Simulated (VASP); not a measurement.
# BiClO (P4/nmm) in VASP: further runs

Runs on BiClO. Level: PBEsol. Tasks: relaxation of shape and atoms at fixed volume.

All numbers are computed with VASP 6.6.1; they aren't measurements. Logs are shortened: lines on timing, memory, paths and dates and some standing lists are left out, and cuts for length are marked.

## (1) The cell of the first run

The structure is tetragonal, space group P4/nmm (No. 129). Conventional cell: a = 3.778 Å, b = 3.778 Å, c = 6.833 Å, α = 90.00°, β = 90.00°, γ = 90.00°. Bi (site symmetry 4mm) has 4 O at 2.26 Å and 5 Cl at 2.94 to 3.12 Å within 3.2 Å. Cl (site symmetry 4mm) has 6 Bi at 2.94 to 3.71 Å and 4 O at 3.11 Å and 8 Cl at 3.27 to 3.78 Å within 3.9 Å. Within 3.2 Å of O (site symmetry -4m2) lie 4 Bi at 2.26 Å and 4 O at 2.67 Å and 4 Cl at 3.11 Å.

## (2) Relaxation of shape and atoms at fixed volume, PBEsol (16.25 Å³/atom)

The input, INCAR:

```
SYSTEM = BiClO
PREC = Accurate ; ENCUT = 600
EDIFF = 1E-7 ; ISMEAR = 0
SIGMA = 0.02 ; LREAL = .FALSE.
LASPH = .TRUE. ; NELM = 80
ALGO = Normal ; ISIF = 4
LWAVE = .FALSE. ; LCHARG = .FALSE.
GGA = PS ; IBRION = 2
NSW = 50 ; EDIFFG = -0.01
```

The input, KPOINTS:

```
Automatic mesh
0
G
  6 6 4
  0 0 0
```

The input, POSCAR:

```
BiClO
1.0
    3.7777989238      0.0000000000      0.0000000000
    0.0000000000      3.7777989238      0.0000000000
    0.0000000000      0.0000000000      6.8330063514
Bi Cl O
2 2 2
Direct
    0.5000000000      0.0000000000      0.3182557176
    0.0000000000      0.5000000000      0.6817442824
    0.0000000000      0.5000000000      0.1381195947
    0.5000000000      0.0000000000      0.8618804053
    0.0000000000      0.0000000000      0.5000000000
    0.5000000000      0.5000000000      0.5000000000
```

Potentials or basis: VASP PAW PBE potentials, release 64 (Bi_d, Cl, O).

Launch:

```
cat potpaw_PBE.64/Bi_d/POTCAR potpaw_PBE.64/Cl/POTCAR potpaw_PBE.64/O/POTCAR > POTCAR
mpirun -np 1 vasp_std > vasp.out
```

OUTCAR:

```text
SYSTEM = BiClO
   PREC = Accurate
   ENCUT = 600
   EDIFF = 1E-7
   ISMEAR = 0
   LREAL = .FALSE.
   LASPH = .TRUE.
   NELM = 80
   ISIF = 4
   GGA = PS
   IBRION = 2
   NSW = 50
   EDIFFG = -0.01

 ion  position               nearest neighbor table
   1  0.500  0.000  0.318-   5 2.26   6 2.26   6 2.26   5 2.26   3 2.94   3 2.94   3 2.94   3 2.94
                             4 3.12   2 3.65   2 3.65   2 3.65   2 3.65
   2  0.000  0.500  0.682-   5 2.26   6 2.26   5 2.26   6 2.26   4 2.94   4 2.94   4 2.94   4 2.94
                             3 3.12   1 3.65   1 3.65   1 3.65   1 3.65
   3  0.000  0.500  0.138-   1 2.94   1 2.94   1 2.94   1 2.94   2 3.12
   4  0.500  0.000  0.862-   2 2.94   2 2.94   2 2.94   2 2.94   1 3.12
   5  0.000  0.000  0.500-   1 2.26   2 2.26   2 2.26   1 2.26
   6  0.500  0.500  0.500-   1 2.26   2 2.26   1 2.26   2 2.26

  LATTYP: Found a simple tetragonal cell.
 ALAT       =     3.7777989238
 C/A-ratio  =     1.8087268511

  Lattice vectors:

 A1 = (   3.7777989238,   0.0000000000,   0.0000000000)
 A2 = (   0.0000000000,   3.7777989238,   0.0000000000)
 A3 = (   0.0000000000,   0.0000000000,   6.8330063514)

Analysis of symmetry for initial positions (statically):
=====================================================================
 Subroutine PRICEL returns:
 Original cell was already a primitive cell.

 Routine SETGRP: Setting up the symmetry group for a
 simple tetragonal supercell.

 Subroutine GETGRP returns: Found 16 space group operations
 (whereof  8 operations were pure point group operations)
 out of a pool of 16 trial point group operations.

The static configuration has the point symmetry D_2d.
 The point group associated with its full space group is D_4h.

Analysis of symmetry for dynamics (positions and initial velocities):
=====================================================================
 Subroutine PRICEL returns:
 Original cell was already a primitive cell.

 Routine SETGRP: Setting up the symmetry group for a
 simple tetragonal supercell.

 Subroutine GETGRP returns: Found 16 space group operations
 (whereof  8 operations were pure point group operations)
 out of a pool of 16 trial point group operations.

The dynamic configuration has the point symmetry D_2d.
 The point group associated with its full space group is D_4h.

 Subroutine INISYM returns: Found 16 space group operations
 (whereof  8 operations are pure point group operations),
 and found     1 'primitive' translations

----------------------------------------------------------------------------------------

                                     Primitive cell

  volume of cell :      97.5191

  direct lattice vectors                    reciprocal lattice vectors
     3.777798924  0.000000000  0.000000000     0.264704401  0.000000000  0.000000000
     0.000000000  3.777798924  0.000000000     0.000000000  0.264704401  0.000000000
     0.000000000  0.000000000  6.833006351     0.000000000  0.000000000  0.146348466

  length of vectors
     3.777798924  3.777798924  6.833006351     0.264704401  0.264704401  0.146348466

  position of ions in fractional coordinates (direct lattice)
     0.500000000  0.000000000  0.318255718
     0.000000000  0.500000000  0.681744282
     0.000000000  0.500000000  0.138119595
     0.500000000  0.000000000  0.861880405
     0.000000000  0.000000000  0.500000000
     0.500000000  0.500000000  0.500000000

  ion indices of the primitive-cell ions
   primitive index   ion index
                 1           1
                 2           2
                 3           3
                 4           4
                 5           5
                 6           6

----------------------------------------------------------------------------------------

 KPOINTS: Automatic mesh

Automatic generation of k-mesh.
 Grid dimensions read from file:
 generate k-points for:    6    6    4

 Generating k-lattice:

  Cartesian coordinates                     Fractional coordinates (reciprocal lattice)
     0.044117400  0.000000000  0.000000000     0.166666667  0.000000000  0.000000000
     0.000000000  0.044117400  0.000000000     0.000000000  0.166666667  0.000000000
     0.000000000  0.000000000  0.036587117     0.000000000  0.000000000  0.250000000

  Length of vectors
     0.044117400  0.044117400  0.036587117

  Shift w.r.t. Gamma in fractional coordinates (k-lattice)
     0.000000000  0.000000000  0.000000000

 Subroutine IBZKPT returns following result:
 ===========================================

 Found     30 irreducible k-points:

 Following reciprocal coordinates:
            Coordinates               Weight
  0.000000  0.000000  0.000000      1.000000
  0.166667  0.000000  0.000000      4.000000
  0.333333  0.000000  0.000000      4.000000
  0.500000  0.000000  0.000000      2.000000
  0.166667  0.166667  0.000000      4.000000
  0.333333  0.166667  0.000000      8.000000
[... 16 lines left out ...]
  0.333333  0.000000  0.500000      4.000000
  0.500000  0.000000  0.500000      2.000000
 [... further k-points ...]
   k-points           NKPTS =     30   k-points in BZ     NKDIM =     30   number of bands    NBANDS=     33
   number of dos      NEDOS =    301   number of ions     NIONS =      6
   total plane-waves  NPLWV =  50400
   dimension x,y,z NGX =    30 NGY =   30 NGZ =   56
   dimension x,y,z NGXF=    60 NGYF=   60 NGZF=  112
   ions per type =               2   2   2
   NGX,Y,Z   is equivalent  to a cutoff of  13.20, 13.20, 13.62 a.u.
   NGXF,Y,Z  is equivalent  to a cutoff of  26.40, 26.40, 27.25 a.u.
 SYSTEM =  BiClO
   PREC   = accura    normal or accurate (medium, high low for compatibility)
   ISTART =      0    job   : 0-new  1-cont  2-samecut
   ICHARG =      2    charge: 1-file 2-atom 10-const
   ISPIN  =      1    spin polarized calculation?
   LNONCOLLINEAR =      F non collinear calculations
   LSORBIT =      F    spin-orbit coupling
   LASPH  =      T    aspherical Exc in radial PAW
   ENCUT  =  600.0 eV  44.10 Ry    6.64 a.u.   7.55  7.55 13.65*2*pi/ulx,y,z
   NELM   =     80;   NELMIN=  2; NELMDL= -5     # of ELM steps
   EDIFF  = 0.1E-06   stopping-criterion for ELM
   LREAL  =      F    real-space projection
   EDIFFG = -.1E-01   stopping-criterion for IOM
   NSW    =     50    number of steps for IOM
   IBRION =      2    ionic relax: 0-MD 1-quasi-New 2-CG
   NFREE  =      1    steps in history (QN), initial steepest desc. (CG)
   ISIF   =      4    stress and relaxation
   ISYM   =      2    0-nonsym 1-usesym 2-fastsym
   POTIM  = 0.5000    time-step for ionic-motion
   TEBEG  =    0.0;   TEEND  =   0.0 temperature during run
   PSTRESS=    0.0 pullay stress
   NELECT =      56.0000    total number of electrons
   NUPDOWN=      -1.0000    fix difference up-down
   EMIN   =  10.00;   EMAX   =-10.00  energy-range for DOS
   EFERMI =   0.00;   METHOD = LEGACY
   ISMEAR =     0;   SIGMA  =   0.02  broadening in eV -4-tet -1-fermi 0-gaus
   EFERMI_NEDOS =   21; number of points for ismear=-14 and -15
   IALGO  =     38    algorithm
   IMIX   =      4    mixing-type and parameters
     AMIX     =   0.40;   BMIX     =  1.00
     AMIX_MAG =   1.60;   BMIX_MAG =  1.00
  volume/ion in A,a.u.               =      16.25       109.68
  Fermi-wavevector in a.u.,A,eV,Ry     =   1.360737  2.571421 25.192635  1.851606
  Thomas-Fermi vector in A             =   2.487374
   LORBIT       =      0    0 simple, 1 ext, 2 COOP (PROOUT), +10 PAW based schemes
   GGA     = PS    functional components
   LHFCALC =     F    Hartree Fock is set to
   AEXX    =    0.0000 exact exchange contribution
   IVDW    =     0    specifies the selected vdW correction
   LEPSILON=     F    determine dielectric tensor
   LRPA    =     F    only Hartree local field effects (RPA)
 conjugate gradient relaxation of ions
 non-spin polarized calculation
 Gauss-broadening in eV      SIGMA  =   0.02
  energy-cutoff  :      600.00
  volume of cell :       97.52
 maximum number of plane-waves:      3299
   NGX = 15   NGY = 15   NGZ = 27

--------------------------------------- Ionic step        1  -------------------------------------------

 number of electron      56.0000022 magnetization

 Free energy of the ion-electron system (eV)
  ---------------------------------------------------
  ext. energy  EPLUGINS =         0.00000000
  ---------------------------------------------------
  free energy    TOTEN  =       -30.47510018 eV

  energy without entropy =      -30.47510018  energy(sigma->0) =      -30.47510018

------------------------ aborting loop because EDIFF is reached ----------------------------------------

  FORCE on cell =-STRESS in cart. coord.  units (eV):
  Direction    XX          YY          ZZ          XY          YZ          ZX
  --------------------------------------------------------------------------------------
  -------------------------------------------------------------------------------------
  Total        7.5399643      7.5399643      7.2542084      0.0000000     -0.0000000      0.0000000
  in kB      123.8769116    123.8769116    119.1821204      0.0000000     -0.0000000      0.0000000
  external PRESSURE =     122.3119812 kB  Pullay stress =       0.0000000 kB
[... 145 lines left out ...]
  energy  without entropy=      -30.4863244666  energy(sigma->0) =      -30.48632447

--------------------------------------- Ionic step        5  -------------------------------------------

 number of electron      56.0000023 magnetization

 Free energy of the ion-electron system (eV)
  ---------------------------------------------------
  ext. energy  EPLUGINS =         0.00000000
  ---------------------------------------------------
  free energy    TOTEN  =       -30.48664674 eV

  energy without entropy =      -30.48664674  energy(sigma->0) =      -30.48664674

 E-fermi :   6.6741     XC(G=0): -11.2706

 val. band max:        6.4992866384   @ k =   0.3333   0.0000   0.5000
 cond. band min:       9.2035220426   @ k =   0.0000   0.0000   0.5000
 fundamental gap:      2.7042354042
 Fermi energy:         6.6740980201

 k-point     1 :       0.0000    0.0000    0.0000
  band No.  band energies     occupation
      1     -15.4037      2.00000
      2     -15.1378      2.00000
      3     -15.1227      2.00000
      4     -15.1227      2.00000
      5     -15.1066      2.00000
      6     -15.0595      2.00000
[... 853 lines left out ...]
     32      11.7685      0.00000
     33      12.4069      0.00000

 [... further k-points ...]
[... 5 lines left out ...]
  --------------------------------------------------------------------------------------
  -------------------------------------------------------------------------------------
  Total        6.8220041      6.8220041      6.8771782      0.0000000     -0.0000000      0.0000000
  in kB      112.0812731    112.0812731    112.9877491      0.0000000     -0.0000000      0.0000000
  external PRESSURE =     112.3834318 kB  Pullay stress =       0.0000000 kB
[... 21 lines left out ...]
  FREE ENERGIE OF THE ION-ELECTRON SYSTEM (eV)
  ---------------------------------------------------
  free  energy   TOTEN  =       -30.4866467394 eV

  energy  without entropy=      -30.4866467394  energy(sigma->0) =      -30.48664674

 reached required accuracy - stopping structural energy minimisation
```

Wall time 12 min (1 thread of Intel Xeon 8259CL, shared host); peak memory 0.29 GiB.

Results:

- Free energy: -30.4866 eV
- Energy gained by relaxing: 1.9 meV/atom
- Ionic steps: 5
- Pressure after relaxing: 11.2 GPa
- Largest force after relaxing: 0.008 eV/Å
- Band gap on the k mesh: 2.70 eV (least direct gap 2.91 eV)

Forces on the atoms (eV/Å):
```
Bi   0.000  0.000  0.001
Bi   0.000  0.000 -0.001
Cl   0.000  0.000 -0.008
Cl   0.000  0.000  0.008
O    0.000  0.000  0.000
O    0.000  0.000  0.000
```

Step by step:
```tsv
step	energy change (eV)	largest force (eV/Å)	pressure (GPa)	volume (Å³)
1	0.0000	0.4688	12.23	97.52
2	-0.0101	0.0723	11.28	97.52
3	-0.0102	0.0726	11.35	97.52
4	-0.0112	0.0414	11.29	97.52
5	-0.0115	0.0079	11.24	97.52
```

Final structure:
```cif
data_structure
_symmetry_space_group_name_H-M 'P 1'
_symmetry_Int_Tables_number 1
_cell_length_a 3.7889
_cell_length_b 3.7889
_cell_length_c 6.7929
_cell_angle_alpha 90.000
_cell_angle_beta 90.000
_cell_angle_gamma 90.000
_cell_volume 97.52
loop_
_atom_site_label
_atom_site_type_symbol
_atom_site_fract_x
_atom_site_fract_y
_atom_site_fract_z
_atom_site_occupancy
Bi1 Bi 0.50000 0.00000 0.31513 1
Bi2 Bi 0.00000 0.50000 0.68487 1
Cl1 Cl 0.00000 0.50000 0.13654 1
Cl2 Cl 0.50000 0.00000 0.86346 1
O1 O 0.00000 0.00000 0.50000 1
O2 O 0.50000 0.50000 0.50000 1
```

Levels at points of the mesh, in eV from the valence-band top:
```
           k point  band 26  band 27  band 28  band 29  band 30  band 31
(0.00, 0.00, 0.00)    -1.33    -1.33    -0.76     3.74     4.35     5.46
(0.50, 0.00, 0.00)    -1.26    -0.10    -0.10     4.61     4.61     5.08
(0.50, 0.50, 0.00)    -0.72    -0.67    -0.67     4.39     4.39     6.30
(0.00, 0.00, 0.50)    -1.16    -0.61    -0.21     2.70     3.30     5.66
(0.50, 0.00, 0.50)    -0.88    -0.23    -0.23     4.33     4.33     5.27
(0.50, 0.50, 0.50)    -2.06    -0.67    -0.67     4.86     4.86     6.68
```

Caveat: the PAW data sets were made with another functional, which shifts forces and pressure a little; spin-orbit coupling is left out, which moves the levels of the heavy elements. A k mesh can miss the band edges.

(Continued in part 2 of 2.)
